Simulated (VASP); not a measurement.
# A few sheets of TiTe2: what the settings do to the work function, part 4 of 5

Aim: find which settings matter for a slab model of a few sheets of TiTe2, and what they cost.

VASP 6.6.1, plane waves and PAW; the level of theory is named at each step.

So far, highest filled level below the vacuum (eV): 5.23 in steps 2, 3, 11 and 12.

## (13) Another smearing width, SIGMA 0.02

Level of this step: LDA, no spin polarisation; plane waves and PAW (Te, Ti) (VASP).

The width trades sharpness at the Fermi level against the mesh needed.

Input file INCAR:

```
SYSTEM = TiTe2
PREC = Normal
ENCUT = 350
EDIFF = 1E-06
NELM = 120
ISMEAR = 0
SIGMA = 0.02
LREAL = .FALSE.
ALGO = Normal
GGA = CA
NBANDS = 22
LASPH = .TRUE.
LORBIT = 11
LWAVE = .FALSE.
LCHARG = .FALSE.
KPAR = 4
IDIPOL = 3
LDIPOL = .TRUE.
DIPOL = 0.5 0.5 0.5
LVHAR = .TRUE.
LVACPOTAV = .TRUE.
```

Input file POSCAR:

```
TiTe2
1.0
    3.7770000000      0.0000000000      0.0000000000
   -1.8885000000      3.2709779500      0.0000000000
    0.0000000000      0.0000000000     24.9133488000
Te Ti
4 2
Direct
    0.6666666670      0.3333333330      0.6989565690
    0.3333333330      0.6666666670      0.5618674600
    0.6666666670      0.3333333330      0.4381325400
    0.3333333330      0.6666666670      0.3010434310
    0.0000000000      0.0000000000      0.6304120140
    0.0000000000      0.0000000000      0.3695879860
```

Input file KPOINTS:

```
Automatic mesh
0
Gamma
9 9 1
0 0 0
```

PAW data sets: Te and Ti (PBE family, release 64).

On the command line:

```bash
$ mpirun -np 4 vasp_std
```

The program printed:

```text
[... set-up lines as in an earlier step ...]
 entering main loop
       N       E                     dE             d eps       ncg     rms          rms(c)
DAV:   1     0.179148659121E+03    0.17915E+03   -0.83887E+03   528   0.809E+02
DAV:   2    -0.162048424118E+02   -0.19535E+03   -0.18646E+03   696   0.190E+02
DAV:   3    -0.399101720050E+02   -0.23705E+02   -0.22491E+02   716   0.701E+01
DAV:   4    -0.410048417268E+02   -0.10947E+01   -0.10836E+01   760   0.165E+01
[...]
DAV:  24    -0.362060536859E+02   -0.35294E-05   -0.57483E-07   290   0.618E-03    0.147E-03
DAV:  25    -0.362060553585E+02   -0.16726E-05   -0.62119E-07   278   0.258E-03    0.198E-03
DAV:  26    -0.362060555699E+02   -0.21134E-06   -0.76147E-08   264   0.167E-03
 [... a notice as in an earlier step ...]

   1 F= -.36206056E+02 E0= -.36205456E+02  d E =-.119981E-02
```

It took 7.4 s on 4 MPI ranks of Intel Xeon 6975P-C (Granite Rapids), shared host; peak memory 0.74 GiB; 26 s of CPU time.

Parts of OUTCAR (step 13):

```text
  Total       -4.5873971     -4.5873971     -2.6619112      0.0000000      0.0000000      0.0000000
  in kB      -23.8792242    -23.8792242    -13.8563049      0.0000000      0.0000000      0.0000000
  external PRESSURE =     -20.5382511 kB  Pullay stress =       0.0000000 kB

 POSITION                                       TOTAL-FORCE (eV/Angst)
 -----------------------------------------------------------------------------------
      1.88850      1.09033     17.41335         0.000000     -0.000000     -0.260651
     -0.00000      2.18065     13.99800         0.000000     -0.000000      0.289251
      1.88850      1.09033     10.91535        -0.000000      0.000000     -0.289251
     -0.00000      2.18065      7.50000        -0.000000      0.000000      0.260651
      0.00000      0.00000     15.70567         0.000000      0.000000     -0.147299
      0.00000      0.00000      9.20767         0.000000     -0.000000      0.147299
 -----------------------------------------------------------------------------------
    total drift:                                0.000000     -0.000000      0.000000

  FREE ENERGIE OF THE ION-ELECTRON SYSTEM (eV)
  ---------------------------------------------------
  free  energy   TOTEN  =       -36.2060555699 eV

  energy  without entropy=      -36.2048557560  energy(sigma->0) =      -36.20545566

[... 2 parts as in an earlier step ...]

[... 1 further part left out ...]
[key lines of the parts left out:]
E-fermi :   0.2478
```

Numbers from this step:

- Fermi energy: 0.2478 eV
- vacuum levels: 5.484, 5.484 eV
- work functions of the upper and lower face: 5.236, 5.236 eV
- highest filled level below the vacuum: 5.236 eV

Against the base run its depth below the vacuum changes by +0.00 eV and the energy by +0.1 meV an atom.

## (14) Another smearing width, SIGMA 0.4

INCAR, as its differences from that of step 13:

```diff
@@ -6,3 +6,3 @@
 ISMEAR = 0
-SIGMA = 0.02
+SIGMA = 0.4
 LREAL = .FALSE.
```

POSCAR is that of step 13.

KPOINTS is that of step 13.

On the command line:

```bash
$ mpirun -np 4 vasp_std
```

The program printed:

```text
[... set-up lines as in an earlier step ...]
 entering main loop
       N       E                     dE             d eps       ncg     rms          rms(c)
DAV:   1     0.178927469364E+03    0.17893E+03   -0.83887E+03   528   0.809E+02
DAV:   2    -0.163414862661E+02   -0.19527E+03   -0.18678E+03   696   0.190E+02
DAV:   3    -0.399444724893E+02   -0.23603E+02   -0.22483E+02   716   0.701E+01
DAV:   4    -0.410303241111E+02   -0.10859E+01   -0.10764E+01   760   0.165E+01
[...]
DAV:  23    -0.363244550405E+02   -0.29642E-05   -0.19312E-07   264   0.334E-03    0.503E-03
DAV:  24    -0.363244572766E+02   -0.22361E-05   -0.19420E-07   304   0.277E-03    0.358E-03
DAV:  25    -0.363244582104E+02   -0.93381E-06   -0.59772E-08   264   0.157E-03
 [... a notice as in an earlier step ...]

   1 F= -.36324458E+02 E0= -.36201067E+02  d E =-.246783E+00
```

Elapsed: 7.4 s, on 4 MPI ranks; peak memory 0.73 GiB.

OUTCAR, selected parts (step 14):

```text
  Total       -4.4145740     -4.4145740     -2.7030336      0.0000000      0.0000000      0.0000000
  in kB      -22.9796109    -22.9796109    -14.0703633      0.0000000      0.0000000      0.0000000
  external PRESSURE =     -20.0098617 kB  Pullay stress =       0.0000000 kB

 POSITION                                       TOTAL-FORCE (eV/Angst)
 -----------------------------------------------------------------------------------
      1.88850      1.09033     17.41335        -0.000000      0.000000     -0.302305
     -0.00000      2.18065     13.99800         0.000000     -0.000000      0.244992
      1.88850      1.09033     10.91535        -0.000000      0.000000     -0.244992
     -0.00000      2.18065      7.50000         0.000000     -0.000000      0.302305
      0.00000      0.00000     15.70567         0.000000     -0.000000     -0.068586
      0.00000      0.00000      9.20767        -0.000000      0.000000      0.068586
 -----------------------------------------------------------------------------------
    total drift:                                0.000000     -0.000000      0.000000

  FREE ENERGIE OF THE ION-ELECTRON SYSTEM (eV)
  ---------------------------------------------------
  free  energy   TOTEN  =       -36.3244582104 eV

  energy  without entropy=      -36.0776754224  energy(sigma->0) =      -36.20106682

[... 2 parts as in an earlier step ...]

[... 1 further part left out ...]
[key lines of the parts left out:]
E-fermi :   0.2532
```

Numbers from this step:

* electronic cycles: 25
* free energy (TOTEN): -36.32 eV
* energy at zero smearing: -36.20 eV
* Fermi energy: 0.2532 eV
* vacuum levels: 5.465, 5.465 eV
* work functions of the upper and lower face: 5.212, 5.212 eV
* highest filled level below the vacuum: 5.212 eV

Against the base run its depth below the vacuum changes by -0.02 eV and the energy by +0.8 meV an atom.

## (15) Another level, functional PBE, disp none

This step: PBE, no spin polarisation; plane waves and PAW (Te, Ti) (VASP 6.6.1).

Beside the numerical settings stands the choice of exchange and correlation.

INCAR, as its differences from that of step 14:

```diff
@@ -6,6 +6,6 @@
 ISMEAR = 0
-SIGMA = 0.4
+SIGMA = 0.05
 LREAL = .FALSE.
 ALGO = Normal
-GGA = CA
+GGA = PE
 NBANDS = 22
```

POSCAR is that of step 14.

KPOINTS is that of step 14.

On the command line:

```bash
$ mpirun -np 4 vasp_std
```

The program printed:

```text
[banner, memory and clock lines left out]
running    4 mpi-ranks, on    1 nodes
 distrk:  each k-point on    1 cores,    4 groups
 distr:  one band on    1 cores,    1 groups

 POSCAR found type information on POSCAR TeTi
 POSCAR found :  2 types and       6 ions
 LDA part: xc-table for (Slater+PW92), standard interpolation
 POSCAR, INCAR and KPOINTS ok, starting setup
 FFT: planning ... GRIDC
 FFT: planning ... GRID_SOFT
 FFT: planning ... GRID
 WAVECAR not read
 entering main loop
       N       E                     dE             d eps       ncg     rms          rms(c)
DAV:   1     0.181789489964E+03    0.18179E+03   -0.83688E+03   528   0.809E+02
DAV:   2    -0.130039702526E+02   -0.19479E+03   -0.18681E+03   720   0.188E+02
DAV:   3    -0.357552914693E+02   -0.22751E+02   -0.21591E+02   694   0.689E+01
DAV:   4    -0.368266144761E+02   -0.10713E+01   -0.10609E+01   766   0.164E+01
DAV:   5    -0.368489466675E+02   -0.22332E-01   -0.22315E-01   716   0.271E+00    0.190E+01
DAV:   6    -0.366917375288E+02    0.15721E+00   -0.60694E+01   684   0.406E+01    0.187E+01
DAV:   7    -0.339785905476E+02    0.27131E+01   -0.72727E+01   744   0.599E+01    0.122E+01
DAV:   8    -0.330429481992E+02    0.93564E+00   -0.34774E+00   572   0.967E+00    0.684E+00
DAV:   9    -0.321786104550E+02    0.86434E+00   -0.32470E+00   710   0.107E+01    0.207E+00
DAV:  10    -0.321712381490E+02    0.73723E-02   -0.55899E-02   632   0.136E+00    0.144E+00
DAV:  11    -0.321631082535E+02    0.81299E-02   -0.31276E-02   688   0.118E+00    0.678E-01
DAV:  12    -0.321626862411E+02    0.42201E-03   -0.27789E-03   636   0.251E-01    0.249E-01
DAV:  13    -0.321622900206E+02    0.39622E-03   -0.12463E-03   694   0.239E-01    0.141E-01
DAV:  14    -0.321621279343E+02    0.16209E-03   -0.27804E-04   576   0.765E-02    0.819E-02
DAV:  15    -0.321620669271E+02    0.61007E-04   -0.20066E-04   596   0.574E-02    0.475E-02
DAV:  16    -0.321620998648E+02   -0.32938E-04   -0.23050E-05   676   0.237E-02    0.308E-02
DAV:  17    -0.321621581181E+02   -0.58253E-04   -0.26427E-05   540   0.191E-02    0.240E-02
DAV:  18    -0.321621883367E+02   -0.30219E-04   -0.13317E-05   546   0.112E-02    0.218E-02
DAV:  19    -0.321622276981E+02   -0.39361E-04   -0.77399E-06   546   0.110E-02    0.101E-02
DAV:  20    -0.321622479320E+02   -0.20234E-04   -0.28593E-06   464   0.112E-02    0.102E-02
DAV:  21    -0.321622778764E+02   -0.29944E-04   -0.11927E-06   366   0.412E-03    0.921E-03
DAV:  22    -0.321622807288E+02   -0.28523E-05   -0.18845E-07   282   0.197E-03    0.765E-03
DAV:  23    -0.321622852101E+02   -0.44813E-05   -0.40587E-07   304   0.412E-03    0.458E-03
DAV:  24    -0.321622890414E+02   -0.38314E-05   -0.84988E-07   340   0.334E-03    0.161E-03
DAV:  25    -0.321622894565E+02   -0.41502E-06   -0.87168E-08   264   0.219E-03
 [... a notice as in an earlier step ...]

   1 F= -.32162289E+02 E0= -.32159279E+02  d E =-.602100E-02
```

It took 9.8 s on 4 MPI ranks; peak memory 0.85 GiB.

From OUTCAR (step 15):

```text
   NELECT =      32.0000    total number of electrons

 E-fermi :   0.5388

 k-point     1 :       0.0000    0.0000    0.0000
  band No.  band energies     occupation
    ...
      8      -1.0560      2.00000
      9      -1.0560      2.00000
     10      -1.0190      2.00000
     11      -1.0190      2.00000
     12       0.1199      2.00000
     13       0.9247      0.00000
     14       0.9247      0.00000
     15       0.9301      0.00000
     16       0.9301      0.00000
     17       1.0226      0.00000
    ...

  Total       -0.1832843     -0.1832843      1.3505117      0.0000000      0.0000000      0.0000000
  in kB       -0.9540677     -0.9540677      7.0299498      0.0000000      0.0000000      0.0000000
  external PRESSURE =       1.7072715 kB  Pullay stress =       0.0000000 kB

 POSITION                                       TOTAL-FORCE (eV/Angst)
 -----------------------------------------------------------------------------------
      1.88850      1.09033     17.41335        -0.000000      0.000000      0.208582
     -0.00000      2.18065     13.99800        -0.000000      0.000000      0.031297
      1.88850      1.09033     10.91535         0.000000     -0.000000     -0.031297
     -0.00000      2.18065      7.50000         0.000000     -0.000000     -0.208582
      0.00000      0.00000     15.70567         0.000000      0.000000     -0.123180
      0.00000      0.00000      9.20767         0.000000     -0.000000      0.123180
 -----------------------------------------------------------------------------------
    total drift:                                0.000000     -0.000000      0.000000

  FREE ENERGIE OF THE ION-ELECTRON SYSTEM (eV)
  ---------------------------------------------------
  free  energy   TOTEN  =       -32.1622894565 eV

  energy  without entropy=      -32.1562684556  energy(sigma->0) =      -32.15927896

 vacuum level on the upper side and lower side of the slab         5.489         5.489

[... 9 parts as in an earlier step ...]

[... 9 further parts left out ...]
```

This step gave:

| Item | Value |
| --- | --- |
| free energy (TOTEN) | -32.16 eV |
| energy at zero smearing | -32.16 eV |
| Fermi energy | 0.5388 eV |
| vacuum levels | 5.489, 5.489 eV |
| work functions of the upper and lower face | 4.950, 4.950 eV |
| highest filled level below the vacuum | 4.950 eV |

Force by atom:

```tsv
atom	x (eV/Å)	y (eV/Å)	z (eV/Å)	size
Te1	0.000	0.000	0.209	0.209
Te2	0.000	0.000	0.031	0.031
Te3	0.000	0.000	-0.031	0.031
Te4	0.000	0.000	-0.209	0.209
Ti5	0.000	0.000	-0.123	0.123
Ti6	0.000	0.000	0.123	0.123
```

Against the base run its depth below the vacuum changes by -0.28 eV.

## (16) Another level, functional PBEsol, disp none

This step: PBEsol, no spin polarisation; plane waves and PAW (Te, Ti) (VASP 6.6.1).

INCAR, as its differences from that of step 15:

```diff
@@ -9,3 +9,3 @@
 ALGO = Normal
-GGA = PE
+GGA = PS
 NBANDS = 22
```

POSCAR is that of step 15.

KPOINTS is that of step 15.

On the command line:

```bash
$ mpirun -np 4 vasp_std
```

The program printed:

```text
[banner, memory and clock lines left out]
running    4 mpi-ranks, on    1 nodes
[...]
[... a notice as in an earlier step ...]

 LDA part: xc-table for (Slater+PW92), standard interpolation
 POSCAR, INCAR and KPOINTS ok, starting setup
[...]
entering main loop
       N       E                     dE             d eps       ncg     rms          rms(c)
DAV:   1     0.180549594689E+03    0.18055E+03   -0.83696E+03   528   0.809E+02
DAV:   2    -0.160318459690E+02   -0.19658E+03   -0.18930E+03   730   0.189E+02
DAV:   3    -0.385378595602E+02   -0.22506E+02   -0.21363E+02   706   0.689E+01
DAV:   4    -0.395815889650E+02   -0.10437E+01   -0.10336E+01   752   0.163E+01
[...]
DAV:  23    -0.346677570015E+02   -0.10072E-04   -0.75099E-07   368   0.287E-03    0.297E-03
DAV:  24    -0.346677581644E+02   -0.11629E-05   -0.59056E-08   264   0.945E-04    0.201E-03
DAV:  25    -0.346677590792E+02   -0.91478E-06   -0.57527E-08   264   0.121E-03
 [... a notice as in an earlier step ...]

   1 F= -.34667759E+02 E0= -.34664832E+02  d E =-.585450E-02
```

It took 9.8 s on 4 MPI ranks; peak memory 0.84 GiB.

Parts of OUTCAR (step 16):

```text
  Total       -3.1962090     -3.1962090     -1.1188418      0.0000000      0.0000000      0.0000000
  in kB      -16.6375374    -16.6375374     -5.8240159      0.0000000      0.0000000      0.0000000
  external PRESSURE =     -13.0330302 kB  Pullay stress =       0.0000000 kB

 POSITION                                       TOTAL-FORCE (eV/Angst)
 -----------------------------------------------------------------------------------
      1.88850      1.09033     17.41335        -0.000000      0.000000     -0.072597
     -0.00000      2.18065     13.99800         0.000000      0.000000      0.151098
      1.88850      1.09033     10.91535        -0.000000     -0.000000     -0.151098
     -0.00000      2.18065      7.50000         0.000000     -0.000000      0.072597
      0.00000      0.00000     15.70567        -0.000000      0.000000     -0.130798
      0.00000      0.00000      9.20767        -0.000000      0.000000      0.130798
 -----------------------------------------------------------------------------------
    total drift:                                0.000000     -0.000000      0.000000

  FREE ENERGIE OF THE ION-ELECTRON SYSTEM (eV)
  ---------------------------------------------------
  free  energy   TOTEN  =       -34.6677590792 eV

  energy  without entropy=      -34.6619045820  energy(sigma->0) =      -34.66483183

[... 2 parts as in an earlier step ...]

[... 1 further part left out ...]
[key lines of the parts left out:]
E-fermi :   0.4326
```

The PAW data sets were made with PBE, which is usual practice but a small mismatch for other functionals.

Against the base run its depth below the vacuum changes by -0.21 eV.

## (17) Another level, functional RPBE, disp none

This step: RPBE, no spin polarisation; plane waves and PAW (Te, Ti) (VASP 6.6.1).

INCAR, as its differences from that of step 16:

```diff
@@ -9,3 +9,3 @@
 ALGO = Normal
-GGA = PS
+GGA = RP
 NBANDS = 22
```

POSCAR is that of step 16.

KPOINTS is that of step 16.

On the command line:

```bash
$ mpirun -np 4 vasp_std
```

The program printed:

```text
[... set-up lines as in an earlier step ...]
 entering main loop
       N       E                     dE             d eps       ncg     rms          rms(c)
DAV:   1     0.183342106284E+03    0.18334E+03   -0.83587E+03   528   0.809E+02
DAV:   2    -0.113180113445E+02   -0.19466E+03   -0.18735E+03   722   0.187E+02
DAV:   3    -0.336084312074E+02   -0.22290E+02   -0.21128E+02   706   0.681E+01
DAV:   4    -0.346283367223E+02   -0.10199E+01   -0.10087E+01   774   0.160E+01
[...]
DAV:  23    -0.299839632082E+02   -0.66298E-05   -0.50080E-07   348   0.304E-03    0.190E-03
DAV:  24    -0.299839655263E+02   -0.23181E-05   -0.28112E-07   290   0.295E-03    0.115E-03
DAV:  25    -0.299839658264E+02   -0.30007E-06   -0.80010E-08   264   0.178E-03
 [... a notice as in an earlier step ...]

   1 F= -.29983966E+02 E0= -.29980933E+02  d E =-.606531E-02
```

Run time: 9.8 s. Hardware: 4 MPI ranks; peak memory 0.84 GiB; 35 s of CPU time.

OUTCAR, selected parts (step 17):

```text
  Total        1.6254281      1.6254281      2.9259880      0.0000000      0.0000000      0.0000000
  in kB        8.4609990      8.4609990     15.2309297      0.0000000      0.0000000      0.0000000
  external PRESSURE =      10.7176426 kB  Pullay stress =       0.0000000 kB

 POSITION                                       TOTAL-FORCE (eV/Angst)
 -----------------------------------------------------------------------------------
      1.88850      1.09033     17.41335         0.000000     -0.000000      0.384569
     -0.00000      2.18065     13.99800         0.000000      0.000000     -0.037919
      1.88850      1.09033     10.91535        -0.000000      0.000000      0.037919
     -0.00000      2.18065      7.50000        -0.000000      0.000000     -0.384569
      0.00000      0.00000     15.70567        -0.000000      0.000000     -0.115902
      0.00000      0.00000      9.20767        -0.000000      0.000000      0.115902
 -----------------------------------------------------------------------------------
    total drift:                                0.000000     -0.000000      0.000000

  FREE ENERGIE OF THE ION-ELECTRON SYSTEM (eV)
  ---------------------------------------------------
  free  energy   TOTEN  =       -29.9839658264 eV

  energy  without entropy=      -29.9779005149  energy(sigma->0) =      -29.98093317

[... 2 parts as in an earlier step ...]

[... 1 further part left out ...]
[key lines of the parts left out:]
E-fermi :   0.6448
```

Against the base run its depth below the vacuum changes by -0.39 eV.

(Part 4 of 5 ends here.)

[Lines on the potential files, build, host, timing and source positions are cut from VASP's logs without a mark.]

[Logs are printed without paths, hosts, clocks, repeated set-up lines and the standing remarks that a program may print on its own settings, such as how far it seeks lower states.]

[Hosts, paths, dates, database ids (printed as entryN), source tags and the programs' standing remarks are cut or masked in the printed files.]

[Runs that stopped without an error message from VASP are left out.]

[In band tables of VASP the shares of atoms and orbitals are scaled to a sum of 1 inside the atoms' spheres.]
